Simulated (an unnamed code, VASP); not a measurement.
# Si3W5: VASP beside the unnamed code, part 2 of 2

Aim: how closely do two programs agree when they are given the same cell, functional and k mesh? The cell is taken from a series of runs on this material, whose earlier steps may have relaxed, scaled, displaced or heated it; both programs get it as it stands.

VASP 6.6.1 and the unnamed code.

So far: The structure; VASP: relaxation of cell and atoms, PBE.

## 3. The unnamed code: relaxation of cell and atoms, PBE

Level of this step: the unnamed code beside VASP: Kohn-Sham DFT, plane waves, PBE (unnamed code).

The unnamed code runs on its default PAW (the set named soft_2) files.

The same cell, functional, mesh and smearing now go to the unnamed code.

Input file input.yaml:

```yaml
crystal:
  lattice:
    - [-4.8154486308, 4.8154486308, 2.470454183]
    - [4.8154486308, -4.8154486308, 2.470454183]
    - [4.8154486308, 4.8154486308, -2.470454183]
  atoms:
    - { symbol: Si, position: [0.25, 0.25, 0.0] }
    - { symbol: Si, position: [0.75, 0.75, 0.0] }
    - { symbol: Si, position: [0.66777202, 0.83222798, 0.5] }
    - { symbol: Si, position: [0.16777202, 0.66777202, 0.83554403] }
    - { symbol: Si, position: [0.83222798, 0.33222798, 0.16445597] }
    - { symbol: Si, position: [0.33222798, 0.16777202, 0.5] }
    - { symbol: W, position: [0.27665031, 0.42409474, 0.70074505] }
    - { symbol: W, position: [0.72334969, 0.57590526, 0.29925495] }
    - { symbol: W, position: [0.25, 0.75, 0.5] }
    - { symbol: W, position: [0.75, 0.25, 0.5] }
    - { symbol: W, position: [0.42409474, 0.72334969, 0.14744443] }
    - { symbol: W, position: [0.57590526, 0.27665031, 0.85255557] }
    - { symbol: W, position: [0.22334969, 0.92409474, 0.14744443] }
    - { symbol: W, position: [0.07590526, 0.22334969, 0.29925495] }
    - { symbol: W, position: [0.92409474, 0.77665031, 0.70074505] }
    - { symbol: W, position: [0.77665031, 0.07590526, 0.85255557] }
kpoints:
  mp_grid: { grid: [8, 8, 8] }
hamiltonian:
  xc: pbe
scf:
  occupations: { method: gaussian, width: 0.1 }
output:
  forces: true
  stress: true
  eigenvalues: true
basis:
  ecutwfc: 420.0
relax:
  adjacent_minimum: "off"
  f_tol: 0.005
  max_steps: 60
  cell: { stress_tol: 0.03 }
```

The run is started by

```
dft run input.yaml --threads 4 --pin off --max-ram 16384MiB --backend cpu --events-out ev --progress --plain --runs-dir out
```

Numbers of over 12 decimals in the logs are rounded to 6 here.

Output:

```text
Engine: dft, aarch64-unknown-linux-gnu
Pseudopotentials: kind: paw
Pseudopotential: Si, paw, valence charge 4, recommended cutoff 420 eV (normal), Si.paw
Pseudopotential: W, paw, valence charge 14, recommended cutoff 420 eV (normal), W.paw
Functional definition: PBE
  parameter kappa = 0.804
  parameter beta = 0.066725
  exchange = pbe_x(kappa = kappa, mu = beta*pi^2/3)
  correlation = pbe_c(beta = beta)
Crystal: 16 atoms, lattice volume = 229.145 Å³
Basis set: ecut = 420 eV, 4413 PW (Γ), exchange–correlation on 100×100×100 points (8 copies of the dense FFT grid, shifted against one another)
Bands: 99, of which v1, the nominal top of the filled ones, is band 82 counted from 1 (81 counted from 0)
Symmetry: 16 space group operations
Space group: I4/mcm (ITA 140), of the structure as read, at distance tolerance 6.1e-5 Å
k-points: 59 of 512
Non-local potential: Si, projectors of the file, l = 0: 2, l = 1: 2, l = 2: 2
Non-local potential: W, projectors of the file, l = 0: 3, l = 1: 2, l = 2: 2, l = 3: 1
PAW form: soft (Blöchl's): semilocal exchange-correlation on the pseudo side does not see the compensation charge
PAW one-centre angular grid: Si, 110 points (default); XC on 64 Gauss nodes
PAW one-centre angular grid: W, 590 points (default); XC on 64 Gauss nodes
Initial density: superposition of atomic densities (neutral atoms: chi_scale 0, normalization atom), corrected by the library's trained network
Initial wavefunctions: pseudopotential atomic-orbital guess
Functional: x = pbe(κ = 0.804, μ = 0.219515), c = pbe(β = 0.066725)
SCF iter   1: F=—  HF=-107665.763480 eV  |F-HF|=—  |Δ(HF+E_count)|=         —  Δρ=6.45e-3  dr2=1.36e-1  ethr=1.77e-3  ⟨swp⟩=6.3  Hψ=23582  notcnv=0
preconditioner: auto → Kerker (q_TF=auto, 2.580 Å⁻¹)  [metal: Δε(μ)=0.008 eV  Ē_g=6.137 eV  σ=0.100 eV  W_gap=0.04  n_scr=54 (ndim 8)  ℏωp=22.5 eV  f_vac=0.000  D(μ)=6.90/eV (n_scr^D=44)]
SCF iter   2: F=—  HF=-107665.745958 eV  |F-HF|=—  |Δ(HF+E_count)|=   1.75e-2  Δρ=3.65e-3  dr2=4.33e-2  ethr=8.32e-5  ⟨swp⟩=1.2  Hψ=6754  notcnv=0  defer=1
SCF iter   3: F=—  HF=-107665.739308 eV  |F-HF|=—  |Δ(HF+E_count)|=   6.65e-3  Δρ=4.57e-4  dr2=4.88e-4  ethr=2.64e-5  ⟨swp⟩=2.0  Hψ=7188  notcnv=0  defer=1
SCF iter   4: F=—  HF=-107665.739248 eV  |F-HF|=—  |Δ(HF+E_count)|=   5.99e-5  Δρ=1.19e-4  dr2=4.66e-5  ethr=2.98e-7  ⟨swp⟩=2.0  Hψ=7856  notcnv=0  defer=1
SCF iter   5: F=—  HF=-107665.739411 eV  |F-HF|=—  |Δ(HF+E_count)|=   1.63e-4  Δρ=2.23e-5  dr2=1.66e-6  ethr=2.84e-8  ⟨swp⟩=2.0  Hψ=7081  notcnv=0  defer=1
SCF iter   6: F=—  HF=-107665.739411 eV  |F-HF|=—  |Δ(HF+E_count)|=   2.37e-7  Δρ=4.16e-6  dr2=1.14e-7  ethr=6.10e-11  ⟨swp⟩=11.1  Hψ=28018  notcnv=0
SCF iter   7: F=-107665.739411 eV  HF=-107665.739411 eV  |F-HF|=1.18e-9  |Δ(HF+E_count)|=   1.72e-8  Δρ=8.12e-7  dr2=1.91e-9  ethr=6.10e-11  ⟨swp⟩=4.0  Hψ=17306  notcnv=0
SCF 1 converged in 7 iterations: F = -107665.739411 eV  dr2 = 1.91e-9
  greatest PAW one-centre occupation: 1.000 electrons in one spin orbital (limit 2), on the W atom at site 15 (counted from 0), in its partial waves of l = 0
relax step   1: F+E_penalty+E_count = -107665.73941124 eV  Δ(F+E_penalty+E_count) = +0.000e0 eV  max|allowed force component| = 5.651e-2 eV/Å  Δτ_max = 0.0000 Å  P = +4.165 GPa  Ω = 229.145 Å³  (7 SCF iters, dr2 threshold 1.00e-7 eV, accepted)
Crystal: 16 atoms, lattice volume = 236.623 Å³
Basis set: ecut = 420 eV, 4621 PW (Γ), exchange–correlation on 100×100×100 points (8 copies of the dense FFT grid, shifted against one another)
Initial density: handed on by an earlier stage of this run
Initial wavefunctions: those handed on with the density
iter 1 solved again at ethr=3.02e-6 eV; its pass at ethr=3.10e-3 eV (dr2=4.96e-3 eV) is discarded
SCF iter   1: F=—  HF=-107665.727786 eV  |F-HF|=—  |Δ(HF+E_count)|=         —  Δρ=1.45e-3  dr2=5.16e-3  ethr=3.02e-6  ⟨swp⟩=2.0  Hψ=29156  notcnv=0
preconditioner: auto → Kerker (q_TF=auto, 2.567 Å⁻¹)  [metal: Δε(μ)=0.017 eV  Ē_g=5.947 eV  σ=0.100 eV  W_gap=0.09  n_scr=54 (ndim 8)  ℏωp=22.1 eV  f_vac=0.000  D(μ)=7.89/eV (n_scr^D=52)]
SCF iter   2: F=—  HF=-107665.726747 eV  |F-HF|=—  |Δ(HF+E_count)|=   1.04e-3  Δρ=8.60e-4  dr2=1.68e-3  ethr=3.02e-6  ⟨swp⟩=1.0  Hψ=5841  notcnv=0
SCF iter   3: F=—  HF=-107665.726390 eV  |F-HF|=—  |Δ(HF+E_count)|=   3.57e-4  Δρ=1.04e-4  dr2=2.00e-5  ethr=1.02e-6  ⟨swp⟩=2.0  Hψ=8317  notcnv=0
SCF iter   4: F=—  HF=-107665.726542 eV  |F-HF|=—  |Δ(HF+E_count)|=   1.51e-4  Δρ=1.77e-5  dr2=1.00e-6  ethr=9.76e-10  ⟨swp⟩=5.5  Hψ=26653  notcnv=0
iter 5 did not close the SCF: its close was put off for the readings that it lacked (scf_convergence_deferred on its scf_iter line)
SCF iter   5: F=-107665.726541 eV  HF=-107665.726541 eV  |F-HF|=7.83e-9  |Δ(HF+E_count)|=   2.22e-7  Δρ=3.58e-6  dr2=2.39e-8  ethr=6.11e-10  ⟨swp⟩=2.0  Hψ=8320  notcnv=0
[...]
SCF iter   6: F=-107665.788027 eV  HF=-107665.788027 eV  |F-HF|=1.46e-11  |Δ(HF+E_count)|=  1.46e-11  Δρ=7.07e-9  dr2=7.34e-14  ethr=1.00e-12  ⟨swp⟩=4.2  Hψ=19135  notcnv=0
SCF 6 converged in 6 iterations: F = -107665.788027 eV  dr2 = 7.34e-14
relax step   6: F+E_penalty+E_count = -107665.78802671 eV  Δ(F+E_penalty+E_count) = -1.400e-3 eV  max|allowed force component| = 4.692e-4 eV/Å  Δτ_max = 0.0000 Å  P = +0.003 GPa  Ω = 232.698 Å³  stress off target by 6.09e-3 GPa  SCF on the basis re-selected at this cell (its energy is not comparable with the rows above)  (6 SCF iters)
basis re-selected at this cell: Δ(F+E_penalty+E_count) = -1.400e-3 eV, ΔP = +0.001 GPa vs the last step (what re-selecting the basis moved, of the pressure what is left beyond the Pulay correction that the steps carried, after the strain that the cell walked since its last selection, with what the two solves' SCF thresholds leave and, on support functions, any second-order correction that the steps lacked; it is no m [...]
SCF converged after 6 iterations
Free energy (F): -107665.788027 eV
Harris-Foulkes:  -107665.788027 eV  (|F-HF|=1.46e-11)
Internal energy: -107665.749566 eV  (E = F + TS)
E sigma→0 (E₀):  -107665.768796 eV
Entropy (-TS):   -0.038461 eV (-2.404 meV/atom)
Fermi energy:    19.680565 eV
--- Per-component energies (eV) ---
  E_band       = -940.399518
  E_kinetic    = 4781.407623
  E_local      = -7765.913416  (includes V_loc(G=0)·N_el)
  E_nonlocal   = 157.745740
  E_hartree    = 2922.213898
  E_xc         = -3015.048521
  E_vxc        = -2688.304982  (∫ρ·V_xc dr)
  E_paw        = -88704.721689  (= ΣΔE_a)
  E_vpaw       = -1269.761657  (= ΣTr[D̂ρ^β])
  E_aug_tail   = -0.000612  (compensation charges beyond the density's cutoff)
  E_ewald      = -16041.432590
  E_smearing   = -0.038461  (= −TS)
  E_closure    = 0.000000  (closes the sum)
  Σ components = -107665.788027   (vs F -107665.788027, Δ=0.00e0)
--- Forces (eV/Å), atoms counted from 1 ---
  atom   1  Si     0.00000000    -0.00000000     0.00000000
  atom   2  Si     0.00000000    -0.00000000     0.00000000
  atom   3  Si    -0.00010268     0.00010268     0.00000000
  atom   4  Si     0.00010268     0.00010268     0.00000000
  atom   5  Si    -0.00010268    -0.00010268     0.00000000
  atom   6  Si     0.00010268    -0.00010268    -0.00000000
  atom   7  W      0.00046919     0.00027856    -0.00000000
  atom   8  W     -0.00046919    -0.00027856    -0.00000000
  atom   9  W      0.00000000     0.00000000     0.00000000
  atom  10  W      0.00000000     0.00000000     0.00000000
  atom  11  W     -0.00027856     0.00046919    -0.00000000
  atom  12  W      0.00027856    -0.00046919     0.00000000
  atom  13  W      0.00046919    -0.00027856     0.00000000
  atom  14  W     -0.00027856    -0.00046919    -0.00000000
  atom  15  W      0.00027856     0.00046919     0.00000000
  atom  16  W     -0.00046919     0.00027856     0.00000000
  max |Σ_I F_I| component: 1.46e-17 eV/Å
--- Stress (GPa, compression-positive) ---
        0.006089       0.000000       0.000000
        0.000000       0.006089      -0.000000
        0.000000      -0.000000      -0.004417
  P = ⅓ Tr σ = 0.0026 GPa (0.026 kbar)
--- Band table (eV; the first three rows and the last of 59) ---
  k-point 0: bands = [... 78 lower, 19.2512, 19.2512, 20.0132, 20.0132, 20.0276, 20.2452, 20.6390, 20.8236, ... 13 higher]
  k-point 1: bands = [... 78 lower, 19.1617, 19.2783, 19.9240, 19.9551, 20.0318, 20.2372, 20.5823, 20.6271, ... 13 higher]
  k-point 2: bands = [... 78 lower, 18.9913, 19.2795, 19.6397, 19.8235, 20.1105, 20.1901, 20.3125, 20.3377, ... 13 higher]
  k-point 58: bands = [... 78 lower, 18.6938, 18.7699, 18.7699, 19.3092, 19.7345, 19.7819, 19.7819, 20.0057, ... 13 higher]
--- Relaxed structure (5 steps of the walk, 4 accepted, 1 SCFs on fresh bases) ---
  F+E_penalty+E_count = -107665.78802671 eV   max|allowed force component| = 4.692e-4 eV/Å   (the final SCF, on the basis selected at the relaxed cell)
  cell:  # Å, volume = 232.6979 Å³
    - [-4.835157, 4.835157, 2.488349]
    - [4.835157, -4.835157, 2.488349]
    - [4.835157, 4.835157, -2.488349]
  atoms:
    - { symbol: Si, position: [0.25, 0.25, 0] }
    - { symbol: Si, position: [0.75, 0.75, 0] }
    - { symbol: Si, position: [0.668042, 0.831958, 0.5] }
    - { symbol: Si, position: [0.168042, 0.668042, 0.836084] }
    - { symbol: Si, position: [0.831958, 0.331958, 0.163916] }
    - { symbol: Si, position: [0.331958, 0.168042, 0.5] }
    - { symbol: W, position: [0.276078, 0.424777, 0.700855] }
    - { symbol: W, position: [0.723922, 0.575223, 0.299145] }
    - { symbol: W, position: [0.250000, 0.750000, 0.500000] }
    - { symbol: W, position: [0.750000, 0.250000, 0.500000] }
    - { symbol: W, position: [0.424777, 0.723922, 0.148699] }
    - { symbol: W, position: [0.575223, 0.276078, 0.851301] }
    - { symbol: W, position: [0.223922, 0.924777, 0.148699] }
    - { symbol: W, position: [0.075223, 0.223922, 0.299145] }
    - { symbol: W, position: [0.924777, 0.776078, 0.700855] }
    - { symbol: W, position: [0.776078, 0.075223, 0.851301] }
```

Elapsed: 2 min, on 4 threads of Arm Neoverse V2, shared host; peak memory 1.4 GiB.

## 4. Side by side

Known differences besides the potentials themselves: the data sets hold 164 valence electrons in the unnamed code (on its default PAW (the set named soft_2) files) and 84 in VASP; the cutoff is 420 eV in the unnamed code and 600 eV in VASP; the unnamed code adds a Pulay correction to the stress that steers its cell, VASP none. Total energies have different zeros and are not compared.

The two programs side by side:

| quantity | unnamed code | VASP | difference |
| --- | --- | --- | --- |
| volume (Å³) | 232.70 | 231.25 | +0.62 % |
| edge a after relaxation, in the typed setting (Å) | 7.277 | 7.268 | +0.12 % |

## 5. Summary of results

```
difference in volume (relaxation of cell and atoms, PBE) : 0.62 %
```

What this shows: The difference in volume is 0.62 % (relaxation of cell and atoms, PBE), within the 1.2 % picked in this series as the mark of a large difference, as far as the stopping tolerances let one tell. The data sets hold unlike numbers of valence electrons (164 in the unnamed code and 84 in VASP), so part of the differences may come from the potentials. 1 further pair of this series is not shown here. Such differences can come from data sets, numerical settings and the points named under the comparisons, not from the functional's error against experiment.

[Lines on the potential files, build, host, timing and source positions are cut from VASP's logs without a mark.]

[Logs are printed without paths, hosts, clocks, repeated set-up lines and the standing remarks that a program may print on its own settings, such as how far it seeks lower states.]

[Hosts, paths, dates, database ids (printed as entryN), source tags and the programs' standing remarks are cut or masked in the printed files.]

[VASP runs that did not converge can be left out without a line of their own.]
